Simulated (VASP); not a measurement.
**MoSe2: dielectric tensor by level**

Wanted: eps infinity of MoSe2, and its cost. The cell has space group P6_3/mmc. The start is a cell from a database of measured crystal structures.

Program: VASP 6.6.1. Level of theory: LDA, no spin polarisation; plane waves and PAW (Mo_sv, Se). Results are calculated unless marked as measured.

Most raw output is cut from this account.

The database entry behind the starting cell has ideal inner coordinates that were not refined, so it need not match the best structure at ambient conditions.

**1. Starting point**

Symmetry: P6_3/mmc, No. 194, hexagonal system. Conventional cell: a = 3.288 Å, b = 3.288 Å, c = 12.900 Å, α = 90.00°, β = 90.00°, γ = 120.00°. Nearest to Mo lie 6 Se at 2.49 Å. Nearest to Se lie 3 Mo at 2.49 Å. Farther neighbours and most contacts between anions are not listed.

**2. Ground state**

A ground-state run shows first whether the cell has a gap, which the response steps need; its size sets how fine their mesh has to be.

INCAR

```
SYSTEM = MoSe2
PREC = Accurate
ENCUT = 400
EDIFF = 1E-07
NELM = 100
ISMEAR = 0
SIGMA = 0.01
LREAL = .FALSE.
ALGO = Normal
GGA = CA
NBANDS = 32
LASPH = .TRUE.
LORBIT = 11
LWAVE = .FALSE.
LCHARG = .FALSE.
KPAR = 4
```

POSCAR

```
MoSe2
1.0
    3.2880000000      0.0000000000      0.0000000000
   -1.6440000000      2.8474915276      0.0000000000
    0.0000000000      0.0000000000     12.9000000000
Mo Se
2 4
Direct
    0.6666666667      0.3333333333      0.7500000000
    0.3333333333      0.6666666667      0.2500000000
    0.6666666667      0.3333333333      0.3750000000
    0.3333333333      0.6666666667      0.8750000000
    0.6666666667      0.3333333333      0.1250000000
    0.3333333333      0.6666666667      0.6250000000
```

KPOINTS

```
Automatic mesh
0
Gamma
11 11 3
0 0 0
```

The projector-augmented-wave data sets are Mo_sv and Se (PBE family, release 64).

On the command line:

```
$ mpirun -np 4 vasp_std
```

The job ended after 21 s (4 MPI ranks of Intel Xeon Platinum 8259CL at 2.50GHz (Skylake/Cascade Lake), shared host; peak memory 0.83 GiB; 79 s of CPU time).

The gap is read on the k-mesh alone, so it is an upper bound where the band edges lie off the mesh. The PAW data sets were made with PBE, though LDA sets exist; this is a small mismatch.

Numbers from this step:

- free energy (TOTEN): -45.35 eV
- Fermi energy: 6.440 eV
- pressure: 1.159 GPa
- gap on the k-mesh: 0.7858 eV
- least direct gap on the k-mesh: 1.530 eV

The cell has a gap of 0.786 eV on this mesh. Spin-orbit coupling is left out, which can shift or reorder these edges. Forces of up to 0.70 eV/Å remain in these settings, with PBE data sets under LDA.

**3. DFPT at LDA**

Perturbation theory (LEPSILON) gives the dielectric tensor with local fields, and the Born charges.

INCAR

```
SYSTEM = MoSe2
PREC = Accurate
ENCUT = 400
EDIFF = 1E-08
NELM = 100
ISMEAR = 0
SIGMA = 0.01
LREAL = .FALSE.
ALGO = Normal
GGA = CA
NBANDS = 32
LASPH = .TRUE.
LWAVE = .FALSE.
LCHARG = .FALSE.
KPAR = 4
LEPSILON = .TRUE.
```

POSCAR is that of step 2.

KPOINTS

```
Automatic mesh
0
Gamma
21 21 5
0 0 0
```

On the command line:

```
$ mpirun -np 4 vasp_std
```

The job ended after 21 min (4 MPI ranks; peak memory 7.5 GiB).

Energies printed during the response cycles are not total energies of the cell.

This step gave:

```yaml
fermi_energy: 6.378 eV
pressure: 1.162 GPa
gap_on_the_k_mesh: 0.7887 eV
least_direct_gap_on_the_k_mesh: 1.376 eV
```

Electronic dielectric tensor with local fields:

```
16.53  0.00  0.00
 0.00 16.53  0.00
 0.00  0.00  7.50
```

Born effective charge (e), principal values of the symmetric part by kind of site:

```csv
atom,atoms with these values,low,middle,high,mean
Mo1,2,-1.88,-1.88,-1.15,-1.64
Se3,4,0.58,0.94,0.94,0.82
```

In full for Se3:

```
0.94 0.00 0.00
0.00 0.94 0.00
0.00 0.00 0.58
```

The mean electronic (clamped-ion) dielectric constant is 13.5.

**4. DFPT, random-phase approximation at LDA**

LRPA = .TRUE. drops exchange and correlation from the local fields.

Edit INCAR of step 3 so:

```diff
@@ -16 +16,2 @@
 LEPSILON = .TRUE.
+LRPA = .TRUE.
```

POSCAR is that of step 3.

KPOINTS is that of step 3.

On the command line:

```
$ mpirun -np 4 vasp_std
```

Elapsed: 22 min, on 4 MPI ranks; peak memory 7.4 GiB.

Electronic dielectric tensor with local fields:

```
15.84  0.00  0.00
 0.00 15.84  0.00
 0.00  0.00  7.23
```

The principal values of the electronic dielectric tensor with local fields are 7.23, 15.84 and 15.84.

**5. Summary**

This step: electronic dielectric tensor, LDA; plane waves and PAW (VASP 6.6.1).

Derived from the runs above.

Cost is wall time times ranks on a shared host. ε, by row:

| functional | method | k mesh | gap on the mesh (eV) | eps xx | eps yy | eps zz | cost (core minutes) |
| --- | --- | --- | --- | --- | --- | --- | --- |
| LDA | DFPT | 21x21x5 | 0.7887 | 16.53 | 16.53 | 7.499 | 82.68 |
| LDA | DFPT, random phases | 21x21x5 | 0.7887 | 15.84 | 15.84 | 7.226 | 87.68 |

**6. Outcome**

| Item | Value |
| --- | --- |
| DFPT at LDA | gap 0.789 eV, eps 13.5 |
| DFPT, random phases at LDA | gap 0.789 eV, eps 13.0 |

The mean electronic dielectric constant spans 13.0 to 13.5 over these levels. Ions are clamped. The atoms weren't relaxed and carry forces of up to 0.70 eV/Å at LDA in the first static run, so the numbers belong to the given coordinates, and a relaxation would change them.

[Lines on the potential files, build, host, timing and source positions are cut from VASP's logs without a mark.]

[Logs are printed without paths, hosts, clocks, repeated set-up lines and the standing remarks that a program may print on its own settings, such as how far it seeks lower states.]

[Hosts, paths, dates, database ids (printed as entryN), source tags and the programs' standing remarks are cut or masked in the printed files.]
